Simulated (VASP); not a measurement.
# CSO (R3m) in VASP: further runs

CSO is run at these levels: PBEsol; tasks: single point.

Everything below comes from runs of VASP 6.6.1. Logs are shortened: lines on timing, memory, paths and dates and some standing lists are left out, and cuts for length are marked.

## (1) The cell of the first run

The structure is trigonal, space group R3m (No. 160). The conventional cell has a = 6.917 Å, b = 6.917 Å, c = 6.374 Å, α = 90.00°, β = 90.00°, γ = 120.00°. Within 1.7 Å of C (site symmetry 3m) lie 1 O at 1.24 Å and 1 S at 1.64 Å. S (site symmetry 3m) has 1 C at 1.64 Å within 2.2 Å. O (site symmetry 3m) has 1 C at 1.24 Å within 1.7 Å.

## (2) Single point, PBEsol (strain +0.050 along x and y, +0.050 along z)

INCAR

```
SYSTEM = CSO
  ALGO = Normal
  EDIFF = 1E-6
  ENCUT = 600
  GGA = PS
  GGA_COMPAT = .False.
  ISIF = 2
  ISMEAR = 0
  LASPH = .True.
  LCHARG = .False.
  LREAL = .False.
  LWAVE = .False.
  NBANDS = 15
  NELM = 120
  PREC = Accurate
  SIGMA = 0.05
```

KPOINTS

```
k-points
0
Gamma
  6 6 6
  0 0 0
```

POSCAR

```
CSO
1.0
    3.4586884769      1.9968747232      2.1246955571
   -3.4586884769      1.9968747232      2.1246955571
    0.0000000000     -3.9937494464      2.1246955571
C S O
1 1 1
Direct
    0.7977030000      0.7977030000      0.7977030000
    0.5410040000      0.5410040000      0.5410040000
    0.9914930000      0.9914930000      0.9914930000
```

Potentials or basis: VASP PAW PBE potentials, release 64 (C, S, O).

Command:

```
$ cat potpaw_PBE.64/C/POTCAR potpaw_PBE.64/S/POTCAR potpaw_PBE.64/O/POTCAR > POTCAR
$ mpirun -np 1 vasp_std > vasp.out
```

OUTCAR:

```text
SYSTEM = CSO
   EDIFF = 1E-6
   ENCUT = 600
   GGA = PS
   ISIF = 2
   ISMEAR = 0
   LASPH = .True.
   LREAL = .False.
   NELM = 120
   PREC = Accurate

 ion  position               nearest neighbor table
   1  0.798  0.798  0.798-   3 1.24   2 1.64
   2  0.541  0.541  0.541-   1 1.64
   3  0.991  0.991  0.991-   1 1.24

  LATTYP: Found a trigonal (rhomboedric) cell.
 ALAT       =     4.5237557240
 COS(alpha) =    -0.1691079086

  Lattice vectors:

 A1 = (   3.4586884769,   1.9968747232,   2.1246955571)
 A2 = (  -3.4586884769,   1.9968747232,   2.1246955571)
 A3 = (   0.0000000000,  -3.9937494464,   2.1246955571)

Analysis of symmetry for initial positions (statically):
=====================================================================
 Subroutine PRICEL returns:
 Original cell was already a primitive cell.

 Routine SETGRP: Setting up the symmetry group for a
 trigonal (rhombohedral) supercell.

 Subroutine GETGRP returns: Found  6 space group operations
 (whereof  6 operations were pure point group operations)
 out of a pool of 12 trial point group operations.

The static configuration has the point symmetry C_3v.

Analysis of symmetry for dynamics (positions and initial velocities):
=====================================================================
 Subroutine PRICEL returns:
 Original cell was already a primitive cell.

 Routine SETGRP: Setting up the symmetry group for a
 trigonal (rhombohedral) supercell.

 Subroutine GETGRP returns: Found  6 space group operations
 (whereof  6 operations were pure point group operations)
 out of a pool of 12 trial point group operations.

The dynamic configuration has the point symmetry C_3v.

 Subroutine INISYM returns: Found  6 space group operations
 (whereof  6 operations are pure point group operations),
 and found     1 'primitive' translations

----------------------------------------------------------------------------------------

                                     Primitive cell

  volume of cell :      88.0461

  direct lattice vectors                    reciprocal lattice vectors
     3.458688477  1.996874723  2.124695557     0.144563468  0.083463757  0.156885222
    -3.458688477  1.996874723  2.124695557    -0.144563468  0.083463757  0.156885222
     0.000000000 -3.993749446  2.124695557     0.000000000 -0.166927514  0.156885222

  length of vectors
     4.523755724  4.523755724  4.523755724     0.229080265  0.229080265  0.229080265

  position of ions in fractional coordinates (direct lattice)
     0.797703000  0.797703000  0.797703000
     0.541004000  0.541004000  0.541004000
     0.991493000  0.991493000  0.991493000

  ion indices of the primitive-cell ions
   primitive index   ion index
                 1           1
                 2           2
                 3           3

----------------------------------------------------------------------------------------

 KPOINTS: k-points

Automatic generation of k-mesh.
 Grid dimensions read from file:
 generate k-points for:    6    6    6

 Generating k-lattice:

  Cartesian coordinates                     Fractional coordinates (reciprocal lattice)
     0.024093911  0.013910626  0.026147537     0.166666667 -0.000000000  0.000000000
    -0.024093911  0.013910626  0.026147537    -0.000000000  0.166666667  0.000000000
     0.000000000 -0.027821252  0.026147537     0.000000000  0.000000000  0.166666667

  Length of vectors
     0.038180044  0.038180044  0.038180044

  Shift w.r.t. Gamma in fractional coordinates (k-lattice)
     0.000000000  0.000000000  0.000000000

 Subroutine IBZKPT returns following result:
 ===========================================

 Found     32 irreducible k-points:

 Following reciprocal coordinates:
            Coordinates               Weight
  0.000000  0.000000  0.000000      1.000000
  0.166667  0.000000 -0.000000      6.000000
  0.333333  0.000000 -0.000000      6.000000
  0.500000  0.000000  0.000000      3.000000
  0.166667  0.166667 -0.000000      6.000000
  0.333333  0.166667  0.000000     12.000000
[... 16 lines left out ...]
  0.500000  0.500000  0.166667      6.000000
 -0.333333  0.500000  0.166667     12.000000
 [... further k-points ...]
   k-points           NKPTS =     32   k-points in BZ     NKDIM =     32   number of bands    NBANDS=     15
   number of dos      NEDOS =    301   number of ions     NIONS =      3
   total plane-waves  NPLWV =  46656
   dimension x,y,z NGX =    36 NGY =   36 NGZ =   36
   dimension x,y,z NGXF=    72 NGYF=   72 NGZF=   72
   ions per type =               1   1   1
   NGX,Y,Z   is equivalent  to a cutoff of  13.23, 13.23, 13.23 a.u.
   NGXF,Y,Z  is equivalent  to a cutoff of  26.46, 26.46, 26.46 a.u.
 SYSTEM =  CSO
   PREC   = accura    normal or accurate (medium, high low for compatibility)
   ISTART =      0    job   : 0-new  1-cont  2-samecut
   ICHARG =      2    charge: 1-file 2-atom 10-const
   ISPIN  =      1    spin polarized calculation?
   LNONCOLLINEAR =      F non collinear calculations
   LSORBIT =      F    spin-orbit coupling
   LASPH  =      T    aspherical Exc in radial PAW
   ENCUT  =  600.0 eV  44.10 Ry    6.64 a.u.   9.04  9.04  9.04*2*pi/ulx,y,z
   NELM   =    120;   NELMIN=  2; NELMDL= -5     # of ELM steps
   EDIFF  = 0.1E-05   stopping-criterion for ELM
   LREAL  =      F    real-space projection
   EDIFFG = 0.1E-04   stopping-criterion for IOM
   NSW    =      0    number of steps for IOM
   IBRION =     -1    ionic relax: 0-MD 1-quasi-New 2-CG
   NFREE  =      0    steps in history (QN), initial steepest desc. (CG)
   ISIF   =      2    stress and relaxation
   ISYM   =      2    0-nonsym 1-usesym 2-fastsym
   POTIM  = 0.5000    time-step for ionic-motion
   TEBEG  =    0.0;   TEEND  =   0.0 temperature during run
   PSTRESS=    0.0 pullay stress
   NELECT =      16.0000    total number of electrons
   NUPDOWN=      -1.0000    fix difference up-down
   EMIN   =  10.00;   EMAX   =-10.00  energy-range for DOS
   EFERMI =   0.00;   METHOD = LEGACY
   ISMEAR =     0;   SIGMA  =   0.05  broadening in eV -4-tet -1-fermi 0-gaus
   EFERMI_NEDOS =   21; number of points for ismear=-14 and -15
   IALGO  =     38    algorithm
   IMIX   =      4    mixing-type and parameters
     AMIX     =   0.40;   BMIX     =  1.00
     AMIX_MAG =   1.60;   BMIX_MAG =  1.00
  volume/ion in A,a.u.               =      29.35       198.05
  Fermi-wavevector in a.u.,A,eV,Ry     =   0.927281  1.752307 11.698973  0.859850
  Thomas-Fermi vector in A             =   2.053334
   LORBIT       =      0    0 simple, 1 ext, 2 COOP (PROOUT), +10 PAW based schemes
   GGA     = PS    functional components
   LHFCALC =     F    Hartree Fock is set to
   AEXX    =    0.0000 exact exchange contribution
   IVDW    =     0    specifies the selected vdW correction
   LEPSILON=     F    determine dielectric tensor
   LRPA    =     F    only Hartree local field effects (RPA)
 non-spin polarized calculation
 Gauss-broadening in eV      SIGMA  =   0.05
  energy-cutoff  :      600.00
  volume of cell :       88.05
 maximum number of plane-waves:      2960
   NGX = 19   NGY = 19   NGZ = 19

 number of electron      16.0000002 magnetization

 Free energy of the ion-electron system (eV)
  ---------------------------------------------------
  ext. energy  EPLUGINS =         0.00000000
  ---------------------------------------------------
  free energy    TOTEN  =       -20.27740225 eV

  energy without entropy =      -20.27740225  energy(sigma->0) =      -20.27740225

 E-fermi :  -3.0119     XC(G=0):  -6.2607

 val. band max:       -3.3052249079   @ k =   0.5000   0.0000   0.0000
 cond. band min:       1.2280550372   @ k =   0.0000   0.0000   0.0000
 fundamental gap:      4.5332799451
 Fermi energy:        -3.0118776605

 k-point     1 :       0.0000    0.0000    0.0000
  band No.  band energies     occupation
      1     -23.6327      2.00000
      2     -16.1090      2.00000
      3      -9.7220      2.00000
      4      -7.3625      2.00000
      5      -6.9561      2.00000
      6      -6.9561      2.00000
      7      -3.4023      2.00000
      8      -3.4023      2.00000
      9       1.2281      0.00000
     10       1.2281      0.00000
     11       1.9209      0.00000
     12       4.5412      0.00000
     13       8.0202      0.00000
     14       8.0202      0.00000
     15       9.3667      0.00000

 k-point     2 :       0.1667    0.0000   -0.0000
  band No.  band energies     occupation
      1     -23.6314      2.00000
      2     -16.1079      2.00000
      3      -9.6618      2.00000
      4      -7.4643      2.00000
      5      -7.0022      2.00000
      6      -6.9587      2.00000
      7      -3.4623      2.00000
      8      -3.3784      2.00000
      9       1.2466      0.00000
     10       1.3146      0.00000
     11       2.2914      0.00000
     12       4.5469      0.00000
     13       7.5965      0.00000
     14       7.7600      0.00000
     15       9.0722      0.00000

 k-point     3 :       0.3333    0.0000   -0.0000
  band No.  band energies     occupation
      1     -23.6287      2.00000
      2     -16.1056      2.00000
      3      -9.5234      2.00000
      4      -7.6904      2.00000
      5      -7.0836      2.00000
      6      -6.9637      2.00000
      7      -3.5744      2.00000
      8      -3.3298      2.00000
      9       1.2830      0.00000
     10       1.5293      0.00000
     11       3.1561      0.00000
     12       4.5844      0.00000
     13       6.5697      0.00000
     14       7.0285      0.00000
     15       9.2753      0.00000

 k-point     4 :       0.5000    0.0000    0.0000
  band No.  band energies     occupation
      1     -23.6274      2.00000
      2     -16.1045      2.00000
      3      -9.4413      2.00000
      4      -7.8172      2.00000
      5      -7.1206      2.00000
      6      -6.9662      2.00000
      7      -3.6272      2.00000
      8      -3.3052      2.00000
      9       1.3007      0.00000
     10       1.6448      0.00000
     11       3.8026      0.00000
     12       4.7052      0.00000
     13       5.6283      0.00000
     14       6.8083      0.00000
     15       9.2321      0.00000
[... 307 lines left out ...]
 k-point    22 :      -0.1667    0.3333    0.1667
  band No.  band energies     occupation
      1     -23.6267      2.00000
      2     -16.0937      2.00000
      3      -9.5359      2.00000
      4      -7.6780      2.00000
      5      -7.1121      2.00000
      6      -7.0310      2.00000
      7      -3.5793      2.00000
      8      -3.4011      2.00000
      9       1.3713      0.00000
     10       1.5933      0.00000
     11       3.3704      0.00000
     12       4.6860      0.00000
     13       6.4319      0.00000
     14       7.5720      0.00000
     15       7.7214      0.00000

 k-point    23 :       0.5000    0.5000    0.1667
  band No.  band energies     occupation
      1     -23.6228      2.00000
      2     -16.0629      2.00000
      3      -9.6755      2.00000
      4      -7.4987      2.00000
      5      -7.2899      2.00000
      6      -7.0685      2.00000
      7      -3.5059      2.00000
      8      -3.4831      2.00000
      9       1.3921      0.00000
     10       1.5801      0.00000
     11       3.1208      0.00000
     12       5.5233      0.00000
     13       6.6055      0.00000
     14       7.3133      0.00000
     15       8.2136      0.00000

 k-point    24 :      -0.3333    0.5000    0.1667
  band No.  band energies     occupation
      1     -23.6237      2.00000
      2     -16.0762      2.00000
      3      -9.5466      2.00000
      4      -7.6757      2.00000
      5      -7.2266      2.00000
      6      -7.0605      2.00000
      7      -3.5858      2.00000
      8      -3.4693      2.00000
      9       1.4687      0.00000
     10       1.6770      0.00000
     11       3.4913      0.00000
     12       5.3609      0.00000
     13       6.2126      0.00000
     14       6.8800      0.00000
     15       8.1845      0.00000

 [... further k-points ...]

------------------------ aborting loop because EDIFF is reached ----------------------------------------

  FORCE on cell =-STRESS in cart. coord.  units (eV):
  Direction    XX          YY          ZZ          XY          YZ          ZX
  --------------------------------------------------------------------------------------
  -------------------------------------------------------------------------------------
  Total       -0.1082256     -0.1082256    -11.9455529      0.0000000      0.0000000      0.0000000
  in kB       -1.9693838     -1.9693838   -217.3735073      0.0000000      0.0000000      0.0000000
  external PRESSURE =     -73.7707583 kB  Pullay stress =       0.0000000 kB

 VOLUME and BASIS-vectors are now :
 -----------------------------------------------------------------------------
  energy-cutoff  :      600.00
  volume of cell :       88.05
      direct lattice vectors                 reciprocal lattice vectors
     3.458688477  1.996874723  2.124695557     0.144563468  0.083463757  0.156885222
    -3.458688477  1.996874723  2.124695557    -0.144563468  0.083463757  0.156885222
     0.000000000 -3.993749446  2.124695557     0.000000000 -0.166927514  0.156885222

 POSITION                                       TOTAL-FORCE (eV/Angst)
 -----------------------------------------------------------------------------------
      0.00000      0.00000      5.08463         0.000000     -0.000000      1.781822
      0.00000      0.00000      3.44841         0.000000     -0.000000      3.311418
      0.00000      0.00000      6.31986         0.000000      0.000000     -5.093239
 -----------------------------------------------------------------------------------
    total drift:                                0.000000     -0.000000      0.000758

  FREE ENERGIE OF THE ION-ELECTRON SYSTEM (eV)
  ---------------------------------------------------
  free  energy   TOTEN  =       -20.2774022494 eV

  energy  without entropy=      -20.2774022494  energy(sigma->0) =      -20.27740225
```

Wall time 26 s (1 thread of Intel Xeon (Emerald Rapids), shared host); peak memory 0.23 GiB.

Results:

* Free energy: -20.2774 eV
* Pressure: -7.4 GPa
* Largest force: 5.093 eV/Å
* Band gap on the k mesh: 4.53 eV (least direct gap 4.61 eV)

Forces in eV/Å, atoms in the order of the input:
```
C    0.000  0.000  1.782
S    0.000  0.000  3.311
O    0.000  0.000 -5.093
```

Caveat: the cell differs from its parent crystal (strain +0.050 along x and y, +0.050 along z); the stress differs along the axes, from -22 to -0 GPa; this functional lacks dispersion, which holds the molecules together, so the pressure and a relaxed volume are unreliable; the PAW data sets were made with another functional, which shifts forces and pressure a little.

## (3) Single point, PBEsol (strain -0.050 along x and y, -0.025 along z)

INCAR

```
SYSTEM = CSO
PREC = Accurate ; ENCUT = 600
EDIFF = 1E-6 ; ISMEAR = 0
SIGMA = 0.05 ; LREAL = .FALSE.
LASPH = .TRUE. ; NELM = 120
ALGO = Normal ; ISIF = 2
LWAVE = .FALSE. ; LCHARG = .TRUE.
GGA = PS ; LELF = .TRUE.
LVHAR = .TRUE. ; NBANDS = 15
GGA_COMPAT = .FALSE.
```

KPOINTS

```
regular mesh
0
G
  6 6 6
  0 0 0
```

POSCAR

```
CSO
1.0
    3.1292895743      1.8066961781      1.9729315887
   -3.1292895743      1.8066961781      1.9729315887
    0.0000000000     -3.6133923562      1.9729315888
C S O
1 1 1
Direct
    0.7977030000      0.7977030000      0.7977030000
    0.5410040000      0.5410040000      0.5410040000
    0.9914930000      0.9914930000      0.9914930000
```

Potentials or basis: VASP PAW PBE potentials, release 64 (C, S, O).

Command:

```
$ cat potpaw_PBE.64/C/POTCAR potpaw_PBE.64/S/POTCAR potpaw_PBE.64/O/POTCAR > POTCAR
$ mpirun -np 1 vasp_std > vasp.out
```

Run time: 26 s. Hardware: 1 thread of Intel Xeon 8481C, shared host; peak memory 0.22 GiB.

It converged, with:

| Property | Result |
| --- | --- |
| Free energy | -20.5167 eV |
| Pressure | 5.3 GPa |
| Largest force | 3.079 eV/Å |
| Band gap on the k mesh | 5.03 eV (least direct gap 5.20 eV) |

Forces on the atoms (eV/Å):
```
C    0.000  0.000 -0.989
S    0.000  0.000 -2.091
O    0.000  0.000  3.079
```

Stress tensor (GPa, compression positive):
```
 0.05  0.00  0.00
 0.00  0.05  0.00
 0.00  0.00 15.91
```

Levels at points of the mesh, in eV from the valence-band top:
```
           k point  band 5  band 6  band 7  band 8  band 9  band 10  band 11  band 12
(0.00, 0.00, 0.00)   -4.39   -4.01   -0.20   -0.20    5.09     5.09     5.85     9.17
(0.50, 0.00, 0.00)   -4.40   -4.38   -0.55    0.00    5.20     5.78     8.39     8.98
(0.50, 0.50, 0.00)   -4.51   -4.13   -0.21   -0.20    5.12     5.54     7.43     9.02
(0.50, 0.50, 0.50)   -4.83   -4.55   -0.62   -0.62    6.05     6.05     7.84     9.80
```

Caveat: the cell differs from its parent crystal (strain -0.050 along x and y, -0.025 along z); the stress differs along the axes, from 0 to 16 GPa; this functional lacks dispersion, which holds the molecules together, so the pressure and a relaxed volume are unreliable; the PAW data sets were made with another functional, which shifts forces and pressure a little.
